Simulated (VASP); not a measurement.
# NaNdSO (R3m) in VASP: single point with PBE

Aim: the single point of NaNdSO with PBE.

Everything below comes from runs of VASP 6.6.1. Logs are shortened: lines on timing, memory, paths and dates and some standing lists are left out, and cuts for length are marked.

## 1. The cell of the first run

Symmetry: R3m, No. 160, trigonal system. Conventional cell: a = 3.830 Å, b = 3.830 Å, c = 18.737 Å, α = 90.00°, β = 90.00°, γ = 120.00°. Nd (site symmetry 3m) has 3 O at 2.40 Å and 3 S at 2.83 Å within 3.2 Å. Within 3.6 Å of S (site symmetry 3m) lie 3 Na at 2.74 Å and 3 Nd at 2.83 Å and 3 O at 3.48 Å. Within 4.1 Å of Na (site symmetry 3m) lie 3 S at 2.74 Å and 3 O at 2.94 Å and 6 Nd at 3.62 to 4.04 Å and 6 Na at 3.83 Å. Within 3.2 Å of O (site symmetry 3m) lie 3 Nd at 2.40 Å and 3 Na at 2.94 Å.

## 2. Single point, PBE, collinear spin, ferromagnetic start

File INCAR:

```
SYSTEM = NaNdSO
PREC = Accurate
ENCUT = 520
EDIFF = 1E-6
ISMEAR = 0
SIGMA = 0.02
LREAL = .False.
LASPH = .True.
NELM = 150
ALGO = Normal
ISIF = 2
LWAVE = .False.
LCHARG = .False.
ISPIN = 2
MAGMOM = 3 0 0 0
LORBIT = 11
LMAXMIX = 6
GGA = PE
NBANDS = 28
```

File KPOINTS:

```
regular mesh
0
Gamma
  7 7 7
  0 0 0
```

File POSCAR:

```
NaNdSO
1.0
    1.9148892506      1.1055618243      6.2458067481
   -1.9148892506      1.1055618243      6.2458067481
    0.0000000000     -2.2111236486      6.2458067481
Nd S Na O
1 1 1 1
Direct
   -0.0145073190     -0.0145073190     -0.0145073190
    0.7460544144      0.7460544144      0.7460544144
    0.4990632974      0.4990632974      0.4990632974
    0.2693896072      0.2693896072      0.2693896072
```

Potentials or basis: VASP PAW PBE potentials, release 64 (Nd, S, Na_pv, O).

The run is started by

```bash
cat potpaw_PBE.64/Nd/POTCAR potpaw_PBE.64/S/POTCAR potpaw_PBE.64/Na_pv/POTCAR potpaw_PBE.64/O/POTCAR > POTCAR
mpirun -np 1 vasp_std > vasp.out
```

OUTCAR:

```text
SYSTEM = NaNdSO
   PREC = Accurate
   ENCUT = 520
   EDIFF = 1E-6
   ISMEAR = 0
   LREAL = .False.
   LASPH = .True.
   NELM = 150
   ISIF = 2
   ISPIN = 2
   LORBIT = 11
   GGA = PE

 ion  position               nearest neighbor table
   1  0.985  0.985  0.985-   4 2.40   4 2.40   4 2.40   2 2.83   2 2.83   2 2.83
   2  0.746  0.746  0.746-   3 2.74   3 2.74   3 2.74   1 2.83   1 2.83   1 2.83
   3  0.499  0.499  0.499-   2 2.74   2 2.74   2 2.74
   4  0.269  0.269  0.269-   1 2.40   1 2.40   1 2.40

  LATTYP: Found a trigonal (rhomboedric) cell.
 ALAT       =     6.6256448534
 COS(alpha) =     0.8329444103

  Lattice vectors:

 A1 = (   1.9148892506,   1.1055618243,   6.2458067481)
 A2 = (  -1.9148892506,   1.1055618243,   6.2458067481)
 A3 = (   0.0000000000,  -2.2111236486,   6.2458067481)

Analysis of symmetry for initial positions (statically):
=====================================================================
 Subroutine PRICEL returns:
 Original cell was already a primitive cell.

 Routine SETGRP: Setting up the symmetry group for a
 trigonal (rhombohedral) supercell.

 Subroutine GETGRP returns: Found  6 space group operations
 (whereof  6 operations were pure point group operations)
 out of a pool of 12 trial point group operations.

The static configuration has the point symmetry C_3v.

Analysis of symmetry for dynamics (positions and initial velocities):
=====================================================================
 Subroutine PRICEL returns:
 Original cell was already a primitive cell.

 Routine SETGRP: Setting up the symmetry group for a
 trigonal (rhombohedral) supercell.

 Subroutine GETGRP returns: Found  6 space group operations
 (whereof  6 operations were pure point group operations)
 out of a pool of 12 trial point group operations.

The dynamic configuration has the point symmetry C_3v.

Analysis of structural, dynamic, and magnetic symmetry:
=====================================================================
 Subroutine PRICEL returns:
 Original cell was already a primitive cell.

 Routine SETGRP: Setting up the symmetry group for a
 trigonal (rhombohedral) supercell.

 Subroutine GETGRP returns: Found  6 space group operations
 (whereof  6 operations were pure point group operations)
 out of a pool of 12 trial point group operations.

The overall configuration has the point symmetry C_3v.

 Subroutine INISYM returns: Found  6 space group operations
 (whereof  6 operations are pure point group operations),
 and found     1 'primitive' translations

----------------------------------------------------------------------------------------

                                     Primitive cell

  volume of cell :      79.3353

  direct lattice vectors                    reciprocal lattice vectors
     1.914889251  1.105561824  6.245806748     0.261111707  0.150752914  0.053369140
    -1.914889251  1.105561824  6.245806748    -0.261111707  0.150752914  0.053369140
     0.000000000 -2.211123649  6.245806748     0.000000000 -0.301505828  0.053369140

  length of vectors
     6.625644853  6.625644853  6.625644853     0.306192798  0.306192798  0.306192798

  position of ions in fractional coordinates (direct lattice)
     0.985492681  0.985492681  0.985492681
     0.746054414  0.746054414  0.746054414
     0.499063297  0.499063297  0.499063297
     0.269389607  0.269389607  0.269389607

  ion indices of the primitive-cell ions
   primitive index   ion index
                 1           1
                 2           2
                 3           3
                 4           4

----------------------------------------------------------------------------------------

 KPOINTS: regular mesh

Automatic generation of k-mesh.
 Grid dimensions read from file:
 generate k-points for:    7    7    7

 Generating k-lattice:

  Cartesian coordinates                     Fractional coordinates (reciprocal lattice)
     0.037301672  0.021536131  0.007624163     0.142857143  0.000000000  0.000000000
    -0.037301672  0.021536131  0.007624163     0.000000000  0.142857143  0.000000000
     0.000000000 -0.043072261  0.007624163     0.000000000  0.000000000  0.142857143

  Length of vectors
     0.043741828  0.043741828  0.043741828

  Shift w.r.t. Gamma in fractional coordinates (k-lattice)
     0.000000000  0.000000000  0.000000000

 Subroutine IBZKPT returns following result:
 ===========================================

 Found     44 irreducible k-points:

 Following reciprocal coordinates:
            Coordinates               Weight
  0.000000  0.000000  0.000000      1.000000
  0.142857 -0.000000  0.000000      6.000000
  0.285714  0.000000  0.000000      6.000000
  0.428571  0.000000  0.000000      6.000000
  0.142857  0.142857  0.000000      6.000000
  0.285714  0.142857  0.000000     12.000000
[... 16 lines left out ...]
  0.285714  0.285714  0.142857      6.000000
  0.428571  0.285714  0.142857     12.000000
 [... further k-points ...]
   k-points           NKPTS =     44   k-points in BZ     NKDIM =     44   number of bands    NBANDS=     28
   number of dos      NEDOS =    301   number of ions     NIONS =      4
   total plane-waves  NPLWV = 125000
   dimension x,y,z NGX =    50 NGY =   50 NGZ =   50
   dimension x,y,z NGXF=   100 NGYF=  100 NGZF=  100
   ions per type =               1   1   1   1
   NGX,Y,Z   is equivalent  to a cutoff of  12.55, 12.55, 12.55 a.u.
   NGXF,Y,Z  is equivalent  to a cutoff of  25.09, 25.09, 25.09 a.u.
 SYSTEM =  NaNdSO
   PREC   = accura    normal or accurate (medium, high low for compatibility)
   ISTART =      0    job   : 0-new  1-cont  2-samecut
   ICHARG =      2    charge: 1-file 2-atom 10-const
   ISPIN  =      2    spin polarized calculation?
   LNONCOLLINEAR =      F non collinear calculations
   LSORBIT =      F    spin-orbit coupling
   LASPH  =      T    aspherical Exc in radial PAW
   ENCUT  =  520.0 eV  38.22 Ry    6.18 a.u.  12.32 12.32 12.32*2*pi/ulx,y,z
   NELM   =    150;   NELMIN=  2; NELMDL= -5     # of ELM steps
   EDIFF  = 0.1E-05   stopping-criterion for ELM
   LREAL  =      F    real-space projection
   EDIFFG = 0.1E-04   stopping-criterion for IOM
   NSW    =      0    number of steps for IOM
   IBRION =     -1    ionic relax: 0-MD 1-quasi-New 2-CG
   NFREE  =      0    steps in history (QN), initial steepest desc. (CG)
   ISIF   =      2    stress and relaxation
   ISYM   =      2    0-nonsym 1-usesym 2-fastsym
   POTIM  = 0.5000    time-step for ionic-motion
   TEBEG  =    0.0;   TEEND  =   0.0 temperature during run
   PSTRESS=    0.0 pullay stress
   NELECT =      33.0000    total number of electrons
   NUPDOWN=      -1.0000    fix difference up-down
   EMIN   =  10.00;   EMAX   =-10.00  energy-range for DOS
   EFERMI =   0.00;   METHOD = LEGACY
   ISMEAR =     0;   SIGMA  =   0.02  broadening in eV -4-tet -1-fermi 0-gaus
   EFERMI_NEDOS =   21; number of points for ismear=-14 and -15
   IALGO  =     38    algorithm
   IMIX   =      4    mixing-type and parameters
     AMIX     =   0.40;   BMIX     =  1.00
     AMIX_MAG =   1.60;   BMIX_MAG =  1.00
  volume/ion in A,a.u.               =      19.83       133.85
  Fermi-wavevector in a.u.,A,eV,Ry     =   1.222055  2.309349 20.319181  1.493418
  Thomas-Fermi vector in A             =   2.357215
   LORBIT       =     11    0 simple, 1 ext, 2 COOP (PROOUT), +10 PAW based schemes
   GGA     = PE    functional components
   LHFCALC =     F    Hartree Fock is set to
   AEXX    =    0.0000 exact exchange contribution
   IVDW    =     0    specifies the selected vdW correction
   LEPSILON=     F    determine dielectric tensor
   LRPA    =     F    only Hartree local field effects (RPA)
 spin polarized calculation
 Gauss-broadening in eV      SIGMA  =   0.02
  energy-cutoff  :      520.00
  volume of cell :       79.34
 maximum number of plane-waves:      2151
 NGX is ok and might be reduce to    50
   NGX = 25   NGY = 25   NGZ = 25

 number of electron      33.0000000 magnetization       2.9998596

 Free energy of the ion-electron system (eV)
  ---------------------------------------------------
  ext. energy  EPLUGINS =         0.00000000
  ---------------------------------------------------
  free energy    TOTEN  =       -25.39665918 eV

  energy without entropy =      -25.39491392  energy(sigma->0) =      -25.39578655

 E-fermi :   3.6892     XC(G=0):  -9.4374

 val. band max:        3.6850997794   @ k =  -0.2857   0.2857   0.1429
 cond. band min:       3.6919986104   @ k =  -0.4286   0.1429  -0.0000
 fundamental gap:      0.0068988311
 Fermi energy:         3.6891873607

 spin component 1

 k-point     1 :       0.0000    0.0000    0.0000
  band No.  band energies     occupation
      1     -33.2022      1.00000
      2     -20.1148      1.00000
      3     -20.0882      1.00000
      4     -20.0882      1.00000
      5     -15.1528      1.00000
      6     -14.0814      1.00000
[... 20 lines left out ...]
     27       9.9384      0.00000
[... 691 lines left out ...]
      6     -14.5442      1.00000
[... 20 lines left out ...]
     27       9.6388      0.00000
     28      10.1302      0.00000

 [... further k-points ...]

 spin component 2

 k-point     1 :       0.0000    0.0000    0.0000
  band No.  band energies     occupation
      1     -31.8095      1.00000
      2     -20.1152      1.00000
      3     -20.0892      1.00000
      4     -20.0892      1.00000
      5     -14.6371      1.00000
      6     -13.0377      1.00000
[... 20 lines left out ...]
     27      10.1045      0.00000
[... 691 lines left out ...]
      6     -13.5947      1.00000
[... 20 lines left out ...]
     27       9.9091      0.00000
     28      10.4323      0.00000

 [... further k-points ...]
[... 5 lines left out ...]
  --------------------------------------------------------------------------------------
  -------------------------------------------------------------------------------------
  Total       -0.1893488     -0.1893488      0.0640251      0.0000000      0.0000000      0.0000000
  in kB       -3.8239006     -3.8239006      1.2929876      0.0000000      0.0000000      0.0000000
  external PRESSURE =      -2.1182712 kB  Pullay stress =       0.0000000 kB

 VOLUME and BASIS-vectors are now :
 -----------------------------------------------------------------------------
  energy-cutoff  :      520.00
  volume of cell :       79.34
      direct lattice vectors                 reciprocal lattice vectors
     1.914889251  1.105561824  6.245806748     0.261111707  0.150752914  0.053369140
    -1.914889251  1.105561824  6.245806748    -0.261111707  0.150752914  0.053369140
     0.000000000 -2.211123649  6.245806748     0.000000000 -0.301505828  0.053369140

 POSITION                                       TOTAL-FORCE (eV/Angst)
 -----------------------------------------------------------------------------------
      0.00000      0.00000     18.46559         0.000000     -0.000000      0.082020
      0.00000      0.00000     13.97914         0.000000     -0.000000     -0.042116
      0.00000      0.00000      9.35116         0.000000      0.000000      0.042291
      0.00000      0.00000      5.04767         0.000000     -0.000000     -0.082195
 -----------------------------------------------------------------------------------
    total drift:                               -0.000000     -0.000000     -0.000088

  FREE ENERGIE OF THE ION-ELECTRON SYSTEM (eV)
  ---------------------------------------------------
  free  energy   TOTEN  =       -25.3966591807 eV

  energy  without entropy=      -25.3949139231  energy(sigma->0) =      -25.39578655

 total charge

# of ion       s       p       d       f       tot
--------------------------------------------------
    1        1.983   5.445   0.469   3.178  11.075
    2        1.325   2.467   0.000   0.000   3.792
    3        0.054   5.985   0.000   0.000   6.038
    4        1.564   3.381   0.000   0.000   4.945
--------------------------------------------------
tot          4.926  17.277   0.469   3.178  25.851

 magnetization (x)

# of ion       s       p       d       f       tot
--------------------------------------------------
    1       -0.014  -0.116   0.033   2.990   2.894
    2       -0.003  -0.068   0.000   0.000  -0.071
    3       -0.000  -0.000   0.000   0.000  -0.001
    4       -0.002  -0.059   0.000   0.000  -0.061
--------------------------------------------------
tot         -0.019  -0.244   0.033   2.990   2.761
```

Wall time 9 min (1 thread of Intel Xeon 6975P-C (Granite Rapids), shared host); peak memory 0.56 GiB.

Results:

* Free energy: -25.3967 eV
* Pressure: -0.2 GPa
* Largest force: 0.082 eV/Å
* Band gap on the k mesh: zero (filled and empty bands overlap)
* Net moment: 3.00 μB per cell
* Site moments: Nd +2.89; S -0.07; Na -0.00; O -0.06 μB
* Valence electrons inside the program's atomic spheres: Nd 11.07; S 3.79; Na 6.04; O 4.95

Forces on the atoms (eV/Å):
```
Nd   0.000  0.000  0.082
S    0.000  0.000 -0.042
Na   0.000  0.000  0.042
O    0.000  0.000 -0.082
```

Caveat: the magnetic or orbital state may not be the lowest; spin-orbit coupling is left out, which moves the levels of the heavy elements; semilocal functionals describe open f shells poorly, which spoils levels, moments and volumes. The state reached can hang on the start; a lower one may exist.
